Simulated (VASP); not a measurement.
# NbAs (I4_1md) in VASP: single point with BLYP

Aim: the single point of NbAs with BLYP.

Program: VASP 6.6.1. These are calculated values, not measurements. Logs are shortened: lines on timing, memory, paths and dates and some standing lists are left out, and cuts for length are marked.

### Step 1. The cell of the first run

It takes space group I4_1md (No. 109, tetragonal). Conventional cell: a = 3.520 Å, b = 3.520 Å, c = 12.043 Å, α = 90.00°, β = 90.00°, γ = 90.00°. Nb (site symmetry 2mm) has 6 As at 2.68 Å and 8 Nb at 3.49 to 3.52 Å within 3.6 Å. Within 3.6 Å of As (site symmetry 2mm) lie 6 Nb at 2.68 Å and 8 As at 3.49 to 3.52 Å.

### Step 2. Single point, BLYP

File INCAR:

```
SYSTEM = NbAs
PREC = Accurate
ENCUT = 520
EDIFF = 1E-6
ISMEAR = 1
SIGMA = 0.25
LREAL = .False.
LASPH = .True.
NELM = 80
ALGO = Normal
ISIF = 2
LWAVE = .False.
LCHARG = .False.
GGA = B5
ALDAX = 1.0
AGGAX = 1.0
AGGAC = 1.0
ALDAC = 0.0
NBANDS = 26
```

File KPOINTS:

```
regular mesh
0
Gamma
  12 12 12
  0 0 0
```

File POSCAR:

```
NbAs
1.0
   -1.7598709473      1.7598709473      6.0215285171
    1.7598709473     -1.7598709473      6.0215285171
    1.7598709473      1.7598709473     -6.0215285171
Nb As
2 2
Direct
   -0.0007351914     -0.0007351914      0.0000000000
    0.7492648086      0.2492648086      0.5000000000
    0.4167351914      0.4167351914      0.0000000000
    0.1667351914      0.6667351914      0.5000000000
```

Potentials or basis: VASP PAW PBE potentials, release 64 (Nb_sv, As).

The run is started by

```
cat potpaw_PBE.64/Nb_sv/POTCAR potpaw_PBE.64/As/POTCAR > POTCAR
mpirun -np 1 vasp_std > vasp.out
```

OUTCAR:

```text
SYSTEM = NbAs
   PREC = Accurate
   ENCUT = 520
   EDIFF = 1E-6
   ISMEAR = 1
   LREAL = .False.
   LASPH = .True.
   NELM = 80
   ISIF = 2
   GGA = B5

 ion  position               nearest neighbor table
   1  0.999  0.999  0.000-   4 2.68   4 2.68   3 2.68   3 2.68   3 2.68   3 2.68
   2  0.749  0.249  0.500-   3 2.68   3 2.68   4 2.68   4 2.68   4 2.68   4 2.68
   3  0.417  0.417  0.000-   2 2.68   2 2.68   1 2.68   1 2.68   1 2.68   1 2.68
   4  0.167  0.667  0.500-   1 2.68   1 2.68   2 2.68   2 2.68   2 2.68   2 2.68

  LATTYP: Found a body centered tetragonal cell.
 ALAT       =     3.5197418946
 C/A-ratio  =     3.4215739093

  Lattice vectors:

 A1 = (  -1.7598709473,   1.7598709473,   6.0215285171)
 A2 = (   1.7598709473,  -1.7598709473,   6.0215285171)
 A3 = (   1.7598709473,   1.7598709473,  -6.0215285171)

Analysis of symmetry for initial positions (statically):
=====================================================================
 Subroutine PRICEL returns:
 Original cell was already a primitive cell.

 Routine SETGRP: Setting up the symmetry group for a
 body centered tetragonal supercell.

 Subroutine GETGRP returns: Found  8 space group operations
 (whereof  4 operations were pure point group operations)
 out of a pool of 16 trial point group operations.

The static configuration has the point symmetry C_2v.
 The point group associated with its full space group is C_4v.

Analysis of symmetry for dynamics (positions and initial velocities):
=====================================================================
 Subroutine PRICEL returns:
 Original cell was already a primitive cell.

 Routine SETGRP: Setting up the symmetry group for a
 body centered tetragonal supercell.

 Subroutine GETGRP returns: Found  8 space group operations
 (whereof  4 operations were pure point group operations)
 out of a pool of 16 trial point group operations.

The dynamic configuration has the point symmetry C_2v.
 The point group associated with its full space group is C_4v.

 Subroutine INISYM returns: Found  8 space group operations
 (whereof  4 operations are pure point group operations),
 and found     1 'primitive' translations

----------------------------------------------------------------------------------------

                                     Primitive cell

  volume of cell :      74.5982

  direct lattice vectors                    reciprocal lattice vectors
    -1.759870947  1.759870947  6.021528517     0.000000000  0.284111742  0.083035395
     1.759870947 -1.759870947  6.021528517     0.284111742  0.000000000  0.083035395
     1.759870947  1.759870947 -6.021528517     0.284111742  0.284111742  0.000000000

  length of vectors
     6.515604130  6.515604130  6.515604130     0.295997227  0.295997227  0.401794678

  position of ions in fractional coordinates (direct lattice)
     0.999264809  0.999264809  0.000000000
     0.749264809  0.249264809  0.500000000
     0.416735191  0.416735191  0.000000000
     0.166735191  0.666735191  0.500000000

  ion indices of the primitive-cell ions
   primitive index   ion index
                 1           1
                 2           2
                 3           3
                 4           4

----------------------------------------------------------------------------------------

 KPOINTS: regular mesh

Automatic generation of k-mesh.
 Grid dimensions read from file:
 generate k-points for:   12   12   12

 Generating k-lattice:

  Cartesian coordinates                     Fractional coordinates (reciprocal lattice)
     0.000000000  0.023675978  0.006919616     0.083333333  0.000000000  0.000000000
     0.023675978  0.000000000  0.006919616     0.000000000  0.083333333  0.000000000
     0.023675978  0.023675978  0.000000000     0.000000000  0.000000000  0.083333333

  Length of vectors
     0.024666436  0.024666436  0.033482890

  Shift w.r.t. Gamma in fractional coordinates (k-lattice)
     0.000000000  0.000000000  0.000000000

 Subroutine IBZKPT returns following result:
 ===========================================

 Found    163 irreducible k-points:

 Following reciprocal coordinates:
            Coordinates               Weight
  0.000000  0.000000  0.000000      1.000000
  0.083333 -0.000000  0.000000      8.000000
  0.166667  0.000000  0.000000      8.000000
  0.250000  0.000000 -0.000000      8.000000
  0.333333  0.000000  0.000000      8.000000
  0.416667 -0.000000  0.000000      8.000000
[... 16 lines left out ...]
  0.500000  0.166667  0.000000     16.000000
 -0.416667  0.166667 -0.000000     16.000000
 [... further k-points ...]
   k-points           NKPTS =    163   k-points in BZ     NKDIM =    163   number of bands    NBANDS=     26
   number of dos      NEDOS =    301   number of ions     NIONS =      4
   total plane-waves  NPLWV = 110592
   dimension x,y,z NGX =    48 NGY =   48 NGZ =   48
   dimension x,y,z NGXF=    96 NGYF=   96 NGZF=   96
   ions per type =               2   2
   NGX,Y,Z   is equivalent  to a cutoff of  12.25, 12.25, 12.25 a.u.
   NGXF,Y,Z  is equivalent  to a cutoff of  24.49, 24.49, 24.49 a.u.
 SYSTEM =  NbAs
   PREC   = accura    normal or accurate (medium, high low for compatibility)
   ISTART =      0    job   : 0-new  1-cont  2-samecut
   ICHARG =      2    charge: 1-file 2-atom 10-const
   ISPIN  =      1    spin polarized calculation?
   LNONCOLLINEAR =      F non collinear calculations
   LSORBIT =      F    spin-orbit coupling
   LASPH  =      T    aspherical Exc in radial PAW
   ENCUT  =  520.0 eV  38.22 Ry    6.18 a.u.  12.11 12.11 12.11*2*pi/ulx,y,z
   NELM   =     80;   NELMIN=  2; NELMDL= -5     # of ELM steps
   EDIFF  = 0.1E-05   stopping-criterion for ELM
   LREAL  =      F    real-space projection
[... 7 lines left out ...]
   TEBEG  =    0.0;   TEEND  =   0.0 temperature during run
   PSTRESS=    0.0 pullay stress
   NELECT =      36.0000    total number of electrons
   NUPDOWN=      -1.0000    fix difference up-down
   EMIN   =  10.00;   EMAX   =-10.00  energy-range for DOS
   EFERMI =   0.00;   METHOD = LEGACY
   ISMEAR =     1;   SIGMA  =   0.25  broadening in eV -4-tet -1-fermi 0-gaus
   EFERMI_NEDOS =   21; number of points for ismear=-14 and -15
   IALGO  =     38    algorithm
   IMIX   =      4    mixing-type and parameters
     AMIX     =   0.40;   BMIX     =  1.00
     AMIX_MAG =   1.60;   BMIX_MAG =  1.00
  volume/ion in A,a.u.               =      18.65       125.85
  Fermi-wavevector in a.u.,A,eV,Ry     =   1.284102  2.426601 22.434892  1.648918
  Thomas-Fermi vector in A             =   2.416316
   LORBIT       =      0    0 simple, 1 ext, 2 COOP (PROOUT), +10 PAW based schemes
   GGA     = B5    functional components
   LHFCALC =     F    Hartree Fock is set to
   AEXX    =    0.0000 exact exchange contribution
   IVDW    =     0    specifies the selected vdW correction
   LEPSILON=     F    determine dielectric tensor
   LRPA    =     F    only Hartree local field effects (RPA)
 non-spin polarized calculation
 Methfessel and Paxton  Order N= 1 SIGMA  =   0.25
  energy-cutoff  :      520.00
  volume of cell :       74.60
 maximum number of plane-waves:      2050
   NGX = 25   NGY = 25   NGZ = 25

 number of electron      36.0000001 magnetization

 Free energy of the ion-electron system (eV)
  ---------------------------------------------------
  ext. energy  EPLUGINS =         0.00000000
  ---------------------------------------------------
  free energy    TOTEN  =       -28.00123824 eV

  energy without entropy =      -28.01288967  energy(sigma->0) =      -28.00512205

 E-fermi :   9.2583     XC(G=0): -10.8466

 val. band max:        9.2554272633   @ k =  -0.2500   0.2500   0.2500
 cond. band min:       9.2610029909   @ k =  -0.3333   0.4167   0.3333
 fundamental gap:      0.0055757275
 Fermi energy:         9.2583090797

 k-point     1 :       0.0000    0.0000    0.0000
  band No.  band energies     occupation
      1     -45.8821      2.00000
      2     -45.8630      2.00000
      3     -22.1302      2.00000
      4     -22.0785      2.00000
      5     -22.0785      2.00000
      6     -21.9406      2.00000
[... 18 lines left out ...]
     25      12.8519     -0.00000
     26      12.8524     -0.00000

 k-point     2 :       0.0833   -0.0000    0.0000
  band No.  band energies     occupation
      1     -45.8813      2.00000
      2     -45.8627      2.00000
      3     -22.1273      2.00000
      4     -22.0882      2.00000
      5     -22.0775      2.00000
      6     -21.9511      2.00000
[... 18 lines left out ...]
     25      12.9559     -0.00000
     26      13.1110     -0.00000

 k-point     3 :       0.1667    0.0000    0.0000
  band No.  band energies     occupation
      1     -45.8790      2.00000
      2     -45.8618      2.00000
      3     -22.1308      2.00000
      4     -22.1029      2.00000
      5     -22.0748      2.00000
      6     -21.9783      2.00000
[... 18 lines left out ...]
     25      13.1307     -0.00000
     26      13.7147     -0.00000

 k-point     4 :       0.2500    0.0000   -0.0000
  band No.  band energies     occupation
      1     -45.8757      2.00000
      2     -45.8607      2.00000
      3     -22.1655      2.00000
      4     -22.0926      2.00000
      5     -22.0711      2.00000
      6     -22.0129      2.00000
[... 18 lines left out ...]
     25      13.1893     -0.00000
     26      14.3513      0.00000

 k-point     5 :       0.3333    0.0000    0.0000
  band No.  band energies     occupation
      1     -45.8723      2.00000
      2     -45.8598      2.00000
      3     -22.2047      2.00000
      4     -22.0825      2.00000
      5     -22.0673      2.00000
      6     -22.0396      2.00000
[... 18 lines left out ...]
     25      13.2358     -0.00000
     26      14.7710      0.00000

 k-point     6 :       0.4167   -0.0000    0.0000
  band No.  band energies     occupation
      1     -45.8696      2.00000
      2     -45.8593      2.00000
      3     -22.2337      2.00000
      4     -22.0911      2.00000
      5     -22.0645      2.00000
      6     -22.0399      2.00000
[... 427 lines left out ...]
 k-point    21 :       0.3333    0.1667    0.0000
  band No.  band energies     occupation
      1     -45.8686      2.00000
      2     -45.8591      2.00000
      3     -22.1990      2.00000
      4     -22.1107      2.00000
      5     -22.0650      2.00000
      6     -22.0271      2.00000
[... 18 lines left out ...]
     25      13.3338     -0.00000
     26      14.1434     -0.00000

 k-point    22 :       0.4167    0.1667    0.0000
  band No.  band energies     occupation
      1     -45.8662      2.00000
      2     -45.8583      2.00000
      3     -22.2274      2.00000
      4     -22.1077      2.00000
      5     -22.0796      2.00000
      6     -22.0246      2.00000
[... 18 lines left out ...]
     25      13.2676     -0.00000
     26      14.3633      0.00000

 k-point    23 :       0.5000    0.1667    0.0000
  band No.  band energies     occupation
      1     -45.8658      2.00000
      2     -45.8576      2.00000
      3     -22.2375      2.00000
      4     -22.1068      2.00000
      5     -22.0867      2.00000
      6     -22.0262      2.00000
[... 18 lines left out ...]
     25      13.1157     -0.00000
     26      14.6304      0.00000

 k-point    24 :      -0.4167    0.1667   -0.0000
  band No.  band energies     occupation
      1     -45.8673      2.00000
      2     -45.8572      2.00000
      3     -22.2268      2.00000
      4     -22.1071      2.00000
      5     -22.0803      2.00000
      6     -22.0363      2.00000
[... 18 lines left out ...]
     25      13.0560     -0.00000
     26      14.7683      0.00000

 [... further k-points ...]
[... 5 lines left out ...]
  --------------------------------------------------------------------------------------
  -------------------------------------------------------------------------------------
  Total        0.1905053      0.1905053      0.1488314      0.0000000      0.0000000      0.0000000
  in kB        4.0915634      4.0915634      3.1965152      0.0000000      0.0000000      0.0000000
  external PRESSURE =       3.7932140 kB  Pullay stress =       0.0000000 kB

 VOLUME and BASIS-vectors are now :
 -----------------------------------------------------------------------------
  energy-cutoff  :      520.00
  volume of cell :       74.60
      direct lattice vectors                 reciprocal lattice vectors
    -1.759870947  1.759870947  6.021528517     0.000000000  0.284111742  0.083035395
     1.759870947 -1.759870947  6.021528517     0.284111742  0.000000000  0.083035395
     1.759870947  1.759870947 -6.021528517     0.284111742  0.284111742  0.000000000

 POSITION                                       TOTAL-FORCE (eV/Angst)
 -----------------------------------------------------------------------------------
      0.00000      0.00000     12.03420        -0.000000      0.000000     -0.001660
      0.00000      1.75987      3.00191         0.000000     -0.000000     -0.001660
      0.00000      0.00000      5.01877        -0.000000      0.000000      0.001660
      1.75987      0.00000      2.00800         0.000000     -0.000000      0.001660
 -----------------------------------------------------------------------------------
    total drift:                               -0.000000     -0.000000     -0.000384

  FREE ENERGIE OF THE ION-ELECTRON SYSTEM (eV)
  ---------------------------------------------------
  free  energy   TOTEN  =       -28.0012382414 eV

  energy  without entropy=      -28.0128896674  energy(sigma->0) =      -28.00512205
```

Run time: 15 min. Hardware: 1 thread of Intel Xeon 6975P-C (Granite Rapids), shared host; peak memory 0.52 GiB.

What came out:

```
Free energy            : -28.0012 eV
Pressure               : 0.4 GPa
Band gap on the k mesh : zero (bands 18 and 19 overlap by 0.04 eV)
```

Caveat: the PAW data sets were made with another functional, which shifts forces and pressure a little.
